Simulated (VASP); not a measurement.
# CaC2 (CaC2 (C2/c)) in VASP: further runs

Runs on CaC2 (CaC2 (C2/c)). Level: LDA. Tasks: single point, relaxation of the atoms.

Program: VASP 6.6.1. These are calculated values, not measurements. Logs are shortened: lines on timing, memory, paths and dates and some standing lists are left out, and cuts for length are marked.

## 1. The cell of the first run

The structure is monoclinic, space group C2/c (No. 15). The conventional cell has a = 6.422 Å, b = 4.006 Å, c = 7.205 Å, α = 90.00°, β = 105.55°, γ = 90.00°. Ca (site symmetry 2) has 10 C at 2.51 to 3.03 Å within 3.3 Å. Within 1.7 Å of C (site symmetry 1) lie 1 C at 1.25 Å. Within 1.7 Å of C (site symmetry 1) lie 1 C at 1.25 Å.

## 2. Single point, LDA

The input, INCAR:

```
SYSTEM = CaC2
PREC = Accurate ; ENCUT = 520
EDIFF = 1E-6 ; ISMEAR = -1
SIGMA = 0.01 ; LREAL = Auto
LASPH = .TRUE. ; NELM = 100
ALGO = Normal ; ISIF = 2
LWAVE = .FALSE. ; LCHARG = .TRUE.
GGA = CA ; LELF = .TRUE.
LVHAR = .TRUE. ; NBANDS = 132
```

The input, KPOINTS:

```
Automatic mesh
0
Gamma
  1 1 1
  0.25 0.25 0.25
```

The input, POSCAR:

```
CaC2
1.0
    6.4215985003     -4.0059231869      0.0971140879
    9.6323977504      6.0088847803      0.1456711318
   -2.0361924581      0.0000000000      6.9116293542
Ca C
12 24
Direct
    0.0836173858      0.2775884095      0.7500000000
    0.4163826142      0.0557449238      0.2500000000
    0.0836173858      0.6109217428      0.7500000000
    0.4163826142      0.3890782572      0.2500000000
    0.0836173858      0.9442550762      0.7500000000
    0.4163826142      0.7224115905      0.2500000000
    0.5836173858      0.2775884095      0.7500000000
    0.9163826142      0.0557449238      0.2500000000
    0.5836173858      0.6109217428      0.7500000000
    0.9163826142      0.3890782572      0.2500000000
    0.5836173858      0.9442550762      0.7500000000
    0.9163826142      0.7224115905      0.2500000000
    0.2129438876      0.0490072280      0.5612144134
    0.4264891580      0.1913707416      0.9387855866
    0.0735108420      0.1419625917      0.0612144134
    0.2870561124      0.2843261053      0.4387855866
    0.2129438876      0.3823405613      0.5612144134
    0.4264891580      0.5247040750      0.9387855866
    0.0735108420      0.4752959250      0.0612144134
    0.2870561124      0.6176594387      0.4387855866
    0.2129438876      0.7156738947      0.5612144134
    0.4264891580      0.8580374083      0.9387855866
    0.0735108420      0.8086292584      0.0612144134
    0.2870561124      0.9509927720      0.4387855866
    0.7129438876      0.0490072280      0.5612144134
    0.9264891580      0.1913707416      0.9387855866
    0.5735108420      0.1419625917      0.0612144134
    0.7870561124      0.2843261053      0.4387855866
    0.7129438876      0.3823405613      0.5612144134
    0.9264891580      0.5247040750      0.9387855866
    0.5735108420      0.4752959250      0.0612144134
    0.7870561124      0.6176594387      0.4387855866
    0.7129438876      0.7156738947      0.5612144134
    0.9264891580      0.8580374083      0.9387855866
    0.5735108420      0.8086292584      0.0612144134
    0.7870561124      0.9509927720      0.4387855866
```

Potentials or basis: VASP PAW LDA potentials, release 64 (Ca_sv, C).

Run with:

```console
$ cat potpaw_LDA.64/Ca_sv/POTCAR potpaw_LDA.64/C/POTCAR > POTCAR
$ mpirun -np 1 vasp_std > vasp.out
```

OUTCAR:

```text
SYSTEM = CaC2
   PREC = Accurate
   ENCUT = 520
   EDIFF = 1E-6
   ISMEAR = -1
   LREAL = Auto
   LASPH = .TRUE.
   NELM = 100
   ISIF = 2
   GGA = CA

 ion  position               nearest neighbor table
   1  0.084  0.278  0.750-  14 2.51  13 2.51  17 2.57  26 2.57
   2  0.416  0.056  0.250-  15 2.51  16 2.51  24 2.57  27 2.57
   3  0.084  0.611  0.750-  18 2.51  17 2.51  30 2.57  21 2.57
   4  0.416  0.389  0.250-  19 2.51  20 2.51  31 2.57  16 2.57
   5  0.084  0.944  0.750-  22 2.51  21 2.51  13 2.57  34 2.57
   6  0.416  0.722  0.250-  23 2.51  24 2.51  20 2.57  35 2.57
   7  0.584  0.278  0.750-  26 2.51  25 2.51  29 2.57  14 2.57
   8  0.916  0.056  0.250-  27 2.51  28 2.51  36 2.57  15 2.57
   9  0.584  0.611  0.750-  30 2.51  29 2.51  18 2.57  33 2.57
  10  0.916  0.389  0.250-  31 2.51  32 2.51  19 2.57  28 2.57
  11  0.584  0.944  0.750-  34 2.51  33 2.51  25 2.57  22 2.57
  12  0.916  0.722  0.250-  35 2.51  36 2.51  32 2.57  23 2.57
  13  0.213  0.049  0.561-  24 1.25   1 2.51   5 2.57
  14  0.426  0.191  0.939-  27 1.25   1 2.51   7 2.57
  15  0.074  0.142  0.061-  26 1.25   2 2.51   8 2.57
  16  0.287  0.284  0.439-  17 1.25   2 2.51   4 2.57
  17  0.213  0.382  0.561-  16 1.25   3 2.51   1 2.57
  18  0.426  0.525  0.939-  31 1.25   3 2.51   9 2.57
[... 16 lines left out ...]
  35  0.574  0.809  0.061-  22 1.25  12 2.51   6 2.57
  36  0.787  0.951  0.439-  25 1.25  12 2.51   8 2.57

  LATTYP: Found a triclinic cell.
 ALAT       =     7.2053244241
 B/A-ratio  =     2.2471009522
 C/A-ratio  =     3.7463192735
 COS(alpha) =     0.0001089004
 COS(beta)  =     0.6614112095
 COS(gamma) =     0.7305443162

  Lattice vectors:

 A1 = (   2.0361924581,   0.0000000000,  -6.9116293542)
 A2 = (  -5.5600128342,  -6.0088847803, -13.9689298402)
 A3 = (  16.9155819167,  16.0236927475, -13.6290305327)

Analysis of symmetry for initial positions (statically):
=====================================================================
 Subroutine PRICEL returns following result:

  LATTYP: Found a base centered monoclinic cell.
 ALAT       =     6.4223327890
 B/A-ratio  =     0.6237489272
 C/A-ratio  =     1.1219170138
 COS(beta)  =    -0.2680582644

  Lattice vectors:

 A1 = (   3.2107992502,  -2.0029615934,   0.0485570440)
 A2 = (   3.2107992508,   2.0029615938,   0.0485570439)
 A3 = (  -2.0361924581,   0.0000000000,   6.9116293542)

   6 primitive cells build up your supercell.

 Routine SETGRP: Setting up the symmetry group for a
 triclinic supercell.

 Subroutine GETGRP returns: Found  2 space group operations
 (whereof  2 operations were pure point group operations)
 out of a pool of  2 trial point group operations.

The static configuration has the point symmetry S_2 .

Analysis of symmetry for dynamics (positions and initial velocities):
=====================================================================
 Subroutine PRICEL returns following result:

  LATTYP: Found a base centered monoclinic cell.
 ALAT       =     6.4223327890
 B/A-ratio  =     0.6237489272
 C/A-ratio  =     1.1219170138
 COS(beta)  =    -0.2680582644

  Lattice vectors:

 A1 = (   3.2107992502,  -2.0029615934,   0.0485570440)
 A2 = (   3.2107992508,   2.0029615938,   0.0485570439)
 A3 = (  -2.0361924581,   0.0000000000,   6.9116293542)

   6 primitive cells build up your supercell.

 Routine SETGRP: Setting up the symmetry group for a
 triclinic supercell.

 Subroutine GETGRP returns: Found  2 space group operations
 (whereof  2 operations were pure point group operations)
 out of a pool of  2 trial point group operations.

The dynamic configuration has the point symmetry S_2 .

 Subroutine INISYM returns: Found  2 space group operations
 (whereof  2 operations are pure point group operations),
 and found     6 'primitive' translations

----------------------------------------------------------------------------------------

                                     Primitive cell

  volume of cell :      89.2949

  direct lattice vectors                    reciprocal lattice vectors
     3.210799250 -2.002961593  0.048557044     0.155033744 -0.249630348  0.045673534
     3.210799251  2.002961594  0.048557044     0.155033744  0.249630348  0.045673534
    -2.036192458  0.000000000  6.911629354    -0.002178352  0.000000000  0.144041934

  length of vectors
     3.784632711  3.784632712  7.205324424     0.297383329  0.297383329  0.144058404

  position of ions in fractional coordinates (direct lattice)
     0.167234772  0.832765228  0.750000000
     0.832765228  0.167234771  0.250000000
     0.425887775  0.147021684  0.561214413
     0.852978316  0.574112225  0.938785587
     0.147021684  0.425887775  0.061214413
     0.574112225  0.852978316  0.438785587

  ion indices of the primitive-cell ions
   primitive index   ion index
                 1           1
                 2          10
                 3          17
                 4          26
                 5          15
                 6          16

----------------------------------------------------------------------------------------

 KPOINTS: Automatic mesh

Automatic generation of k-mesh.
 Grid dimensions read from file:
 generate k-points for:    1    1    1

 Generating k-lattice:

  Cartesian coordinates                     Fractional coordinates (reciprocal lattice)
     0.077516872 -0.124815174  0.022836767     1.000000000 -0.000000000  0.000000000
     0.051677915  0.083210116  0.015224511    -0.000000000  1.000000000  0.000000000
    -0.002178352  0.000000000  0.144041934     0.000000000  0.000000000  1.000000000

  Length of vectors
     0.148691664  0.099127776  0.144058404

  Shift w.r.t. Gamma in fractional coordinates (k-lattice)
     0.250000000  0.250000000  0.250000000

 Subroutine IBZKPT returns following result:
 ===========================================

 Found      1 irreducible k-points:

 Following reciprocal coordinates:
            Coordinates               Weight
  0.250000  0.250000  0.250000      2.000000
   k-points           NKPTS =      1   k-points in BZ     NKDIM =      1   number of bands    NBANDS=    132
   number of dos      NEDOS =    301   number of ions     NIONS =     36
   total plane-waves  NPLWV = 254016
   dimension x,y,z NGX =    56 NGY =   84 NGZ =   54
   dimension x,y,z NGXF=   112 NGYF=  168 NGZF=  108
   ions per type =              12  24
   NGX,Y,Z   is equivalent  to a cutoff of  12.30, 12.30, 12.46 a.u.
   NGXF,Y,Z  is equivalent  to a cutoff of  24.60, 24.60, 24.92 a.u.
 SYSTEM =  CaC2
   PREC   = accura    normal or accurate (medium, high low for compatibility)
   ISTART =      0    job   : 0-new  1-cont  2-samecut
   ICHARG =      2    charge: 1-file 2-atom 10-const
   ISPIN  =      1    spin polarized calculation?
   LNONCOLLINEAR =      F non collinear calculations
   LSORBIT =      F    spin-orbit coupling
   LASPH  =      T    aspherical Exc in radial PAW
   ENCUT  =  520.0 eV  38.22 Ry    6.18 a.u.  14.07 21.11 13.40*2*pi/ulx,y,z
   NELM   =    100;   NELMIN=  2; NELMDL= -5     # of ELM steps
   EDIFF  = 0.1E-05   stopping-criterion for ELM
   LREAL  =      T    real-space projection
   EDIFFG = 0.1E-04   stopping-criterion for IOM
   NSW    =      0    number of steps for IOM
   IBRION =     -1    ionic relax: 0-MD 1-quasi-New 2-CG
   NFREE  =      0    steps in history (QN), initial steepest desc. (CG)
   ISIF   =      2    stress and relaxation
   ISYM   =      2    0-nonsym 1-usesym 2-fastsym
   POTIM  = 0.5000    time-step for ionic-motion
   TEBEG  =    0.0;   TEEND  =   0.0 temperature during run
   PSTRESS=    0.0 pullay stress
   NELECT =     216.0000    total number of electrons
   NUPDOWN=      -1.0000    fix difference up-down
   EMIN   =  10.00;   EMAX   =-10.00  energy-range for DOS
   EFERMI =   0.00;   METHOD = LEGACY
   ISMEAR =    -1;   SIGMA  =   0.01  broadening in eV -4-tet -1-fermi 0-gaus
   EFERMI_NEDOS =   21; number of points for ismear=-14 and -15
   IALGO  =     38    algorithm
   IMIX   =      4    mixing-type and parameters
     AMIX     =   0.40;   BMIX     =  1.00
     AMIX_MAG =   1.60;   BMIX_MAG =  1.00
  volume/ion in A,a.u.               =      14.88       100.43
  Fermi-wavevector in a.u.,A,eV,Ry     =   1.209391  2.285418 19.900242  1.462627
  Thomas-Fermi vector in A             =   2.344970
   LORBIT       =      0    0 simple, 1 ext, 2 COOP (PROOUT), +10 PAW based schemes
   GGA     = CA    functional components
   LHFCALC =     F    Hartree Fock is set to
   AEXX    =    0.0000 exact exchange contribution
   IVDW    =     0    specifies the selected vdW correction
   LEPSILON=     F    determine dielectric tensor
   LRPA    =     F    only Hartree local field effects (RPA)
 non-spin polarized calculation
  energy-cutoff  :      520.00
  volume of cell :      535.77
 maximum number of plane-waves:     14450
 NGX is ok and might be reduce to    56
   NGX = 29   NGY = 43   NGZ = 27

 number of electron     216.0000022 magnetization

 Free energy of the ion-electron system (eV)
  ---------------------------------------------------
  ext. energy  EPLUGINS =         0.00000000
  ---------------------------------------------------
  free energy    TOTEN  =      -266.47534155 eV

  energy without entropy =     -266.47534155  energy(sigma->0) =     -266.47534155

 E-fermi :   1.4598     XC(G=0): -10.1207

 val. band max:        1.1219549626   @ k =   0.2500   0.2500   0.2500
 cond. band min:       4.2134482805   @ k =   0.2500   0.2500   0.2500
 fundamental gap:      3.0914933179
 Fermi energy:         1.4597983636

 k-point     1 :       0.2500    0.2500    0.2500
  band No.  band energies     occupation
      1     -36.4445      2.00000
      2     -36.4378      2.00000
      3     -36.4364      2.00000
      4     -36.4333      2.00000
      5     -36.4328      2.00000
      6     -36.4321      2.00000
[... 112 lines left out ...]
    119       5.6681      0.00000
    120       5.9098      0.00000
 [bands above 120 left out]

------------------------ aborting loop because EDIFF is reached ----------------------------------------

  FORCE on cell =-STRESS in cart. coord.  units (eV):
  Direction    XX          YY          ZZ          XY          YZ          ZX
  --------------------------------------------------------------------------------------
  -------------------------------------------------------------------------------------
  Total        1.0790829      2.2218838      1.2340263      0.2890088      0.1309655      0.3136642
  in kB        3.2269135      6.6443705      3.6902596      0.8642584      0.3916420      0.9379884
  external PRESSURE =       4.5205145 kB  Pullay stress =       0.0000000 kB

 VOLUME and BASIS-vectors are now :
 -----------------------------------------------------------------------------
  energy-cutoff  :      520.00
  volume of cell :      535.77
      direct lattice vectors                 reciprocal lattice vectors
     6.421598500 -4.005923187  0.097114088     0.077516872 -0.124815174  0.022836767
     9.632397750  6.008884780  0.145671132     0.051677915  0.083210116  0.015224511
    -2.036192458  0.000000000  6.911629354    -0.002178352  0.000000000  0.144041934

 POSITION                                       TOTAL-FORCE (eV/Angst)
 -----------------------------------------------------------------------------------
      1.68365      1.33303      5.23228        -0.019128     -0.028391     -0.000642
      2.70175     -1.33303      1.77646         0.019128      0.028391      0.000642
      4.89445      3.33599      5.28084        -0.019128     -0.028391     -0.000642
      5.91255      0.66993      1.82502         0.019128      0.028391      0.000642
      8.10525      5.33896      5.32939        -0.019128     -0.028391     -0.000642
      9.12335      2.67289      1.87358         0.019128      0.028391      0.000642
[... 28 lines left out ...]
     11.34725      2.56152      0.59658        -0.041219     -0.138289      0.065178
     13.32105      2.56152      3.24769        -0.007466     -0.075060     -0.029669
 -----------------------------------------------------------------------------------
    total drift:                                0.000000      0.000000     -0.000000

  FREE ENERGIE OF THE ION-ELECTRON SYSTEM (eV)
  ---------------------------------------------------
  free  energy   TOTEN  =      -266.4753415491 eV

  energy  without entropy=     -266.4753415491  energy(sigma->0) =     -266.47534155
```

It took 4.1 min on 1 thread of AMD EPYC 7R13, shared host; peak memory 0.38 GiB.

What came out:

```
Free energy            : -266.4753 eV
Pressure               : 0.5 GPa
Largest force          : 0.158 eV/Å
Band gap on the k mesh : 3.09 eV
```

Forces on the atoms (eV/Å):
```
Ca  -0.019 -0.028 -0.001
Ca   0.019  0.028  0.001
Ca  -0.019 -0.028 -0.001
Ca   0.019  0.028  0.001
Ca  -0.019 -0.028 -0.001
Ca   0.019  0.028  0.001
Ca  -0.019 -0.028 -0.001
Ca   0.019  0.028  0.001
Ca  -0.019 -0.028 -0.001
Ca   0.019  0.028  0.001
Ca  -0.019 -0.028 -0.001
Ca   0.019  0.028  0.001
C    0.007  0.075  0.030
C    0.041  0.138 -0.065
C   -0.041 -0.138  0.065
C   -0.007 -0.075 -0.030
C    0.007  0.075  0.030
C    0.041  0.138 -0.065
C   -0.041 -0.138  0.065
C   -0.007 -0.075 -0.030
C    0.007  0.075  0.030
C    0.041  0.138 -0.065
C   -0.041 -0.138  0.065
C   -0.007 -0.075 -0.030
C    0.007  0.075  0.030
C    0.041  0.138 -0.065
C   -0.041 -0.138  0.065
C   -0.007 -0.075 -0.030
C    0.007  0.075  0.030
C    0.041  0.138 -0.065
C   -0.041 -0.138  0.065
C   -0.007 -0.075 -0.030
C    0.007  0.075  0.030
C    0.041  0.138 -0.065
C   -0.041 -0.138  0.065
C   -0.007 -0.075 -0.030
```

Levels at points of the mesh, in eV from the valence-band top:
```csv
k point,band 106,band 107,band 108,band 109,band 110,band 111
"(0.25, 0.25, 0.25)",-0.20,-0.02,0.00,3.09,3.15,3.15
```

Caveat: the k points lie up to 0.93 Å⁻¹ apart.

## 3. Single point, LDA

The input, INCAR:

```
ALGO = Normal ; EDIFF = 1E-6
ENCUT = 520 ; ISIF = 2
ISMEAR = -1 ; LASPH = T
LCHARG = F ; LREAL = Auto
LWAVE = F ; NBANDS = 132
NELM = 60 ; PREC = Accurate
SIGMA = 0.01
```

KPOINTS is that of step 2.

The input, POSCAR:

```
CaC2
1.0
    6.4215985003     -4.0059231869      0.0971140879
    9.6323977504      6.0088847803      0.1456711318
   -2.0361924581      0.0000000000      6.9116293542
Ca C
12 24
Direct
    0.0853660895      0.2777407796      0.7497333719
    0.4146339105      0.0555925537      0.2502666281
    0.0853660895      0.6110741129      0.7497333719
    0.4146339105      0.3889258871      0.2502666281
    0.0853660895      0.9444074463      0.7497333719
    0.4146339105      0.7222592204      0.2502666281
    0.5853660895      0.2777407796      0.7497333719
    0.9146339105      0.0555925537      0.2502666281
    0.5853660895      0.6110741129      0.7497333719
    0.9146339105      0.3889258871      0.2502666281
    0.5853660895      0.9444074463      0.7497333719
    0.9146339105      0.7222592204      0.2502666281
    0.2134090011      0.0496058250      0.5604813206
    0.4280546858      0.1936733625      0.9388682247
    0.0719453142      0.1396599708      0.0611317753
    0.2865909989      0.2837275083      0.4395186794
    0.2134090011      0.3829391583      0.5604813206
    0.4280546858      0.5270066958      0.9388682247
    0.0719453142      0.4729933042      0.0611317753
    0.2865909989      0.6170608417      0.4395186794
    0.2134090011      0.7162724917      0.5604813206
    0.4280546858      0.8603400292      0.9388682247
    0.0719453142      0.8063266375      0.0611317753
    0.2865909989      0.9503941750      0.4395186794
    0.7134090011      0.0496058250      0.5604813206
    0.9280546858      0.1936733625      0.9388682247
    0.5719453142      0.1396599708      0.0611317753
    0.7865909989      0.2837275083      0.4395186794
    0.7134090011      0.3829391583      0.5604813206
    0.9280546858      0.5270066958      0.9388682247
    0.5719453142      0.4729933042      0.0611317753
    0.7865909989      0.6170608417      0.4395186794
    0.7134090011      0.7162724917      0.5604813206
    0.9280546858      0.8603400292      0.9388682247
    0.5719453142      0.8063266375      0.0611317753
    0.7865909989      0.9503941750      0.4395186794
```

Potentials or basis: VASP PAW LDA potentials, release 64 (Ca_sv, C).

Run with:

```console
$ cat potpaw_LDA.64/Ca_sv/POTCAR potpaw_LDA.64/C/POTCAR > POTCAR
$ mpirun -np 1 vasp_std > vasp.out
```

It took 4.9 min on 1 thread of AMD EPYC 7R13, shared host; peak memory 0.38 GiB.

The run converged. Its results:

| Quantity | Value |
| --- | --- |
| Free energy | -266.4887 eV |
| Pressure | 0.6 GPa |
| Largest force | 0.128 eV/Å |
| Band gap on the k mesh | 3.05 eV |

Forces in eV/Å, atoms in the order of the input:
```
Ca   0.000  0.013 -0.002
Ca   0.000 -0.013  0.002
Ca   0.000  0.013 -0.002
Ca   0.000 -0.013  0.002
Ca   0.000  0.013 -0.002
Ca   0.000 -0.013  0.002
Ca   0.000  0.013 -0.002
Ca   0.000 -0.013  0.002
Ca   0.000  0.013 -0.002
Ca   0.000 -0.013  0.002
Ca   0.000  0.013 -0.002
Ca   0.000 -0.013  0.002
C    0.029  0.086  0.080
C   -0.020  0.094 -0.084
C    0.020 -0.094  0.084
C   -0.029 -0.086 -0.080
C    0.029  0.086  0.080
C   -0.020  0.094 -0.084
C    0.020 -0.094  0.084
C   -0.029 -0.086 -0.080
C    0.029  0.086  0.080
C   -0.020  0.094 -0.084
C    0.020 -0.094  0.084
C   -0.029 -0.086 -0.080
C    0.029  0.086  0.080
C   -0.020  0.094 -0.084
C    0.020 -0.094  0.084
C   -0.029 -0.086 -0.080
C    0.029  0.086  0.080
C   -0.020  0.094 -0.084
C    0.020 -0.094  0.084
C   -0.029 -0.086 -0.080
C    0.029  0.086  0.080
C   -0.020  0.094 -0.084
C    0.020 -0.094  0.084
C   -0.029 -0.086 -0.080
```

Stress tensor (GPa, compression positive):
```
 0.39  0.32 -0.16
 0.32  0.90  0.01
-0.16  0.01  0.37
```

Levels at points of the mesh, in eV from the valence-band top:
| k point | band 106 | band 107 | band 108 | band 109 | band 110 | band 111 |
| --- | --- | --- | --- | --- | --- | --- |
| (0.25, 0.25, 0.25) | -0.21 | -0.02 | 0.00 | 3.05 | 3.16 | 3.24 |

Caveat: the k points lie up to 0.93 Å⁻¹ apart.

(Part 1 of 2 ends here.)
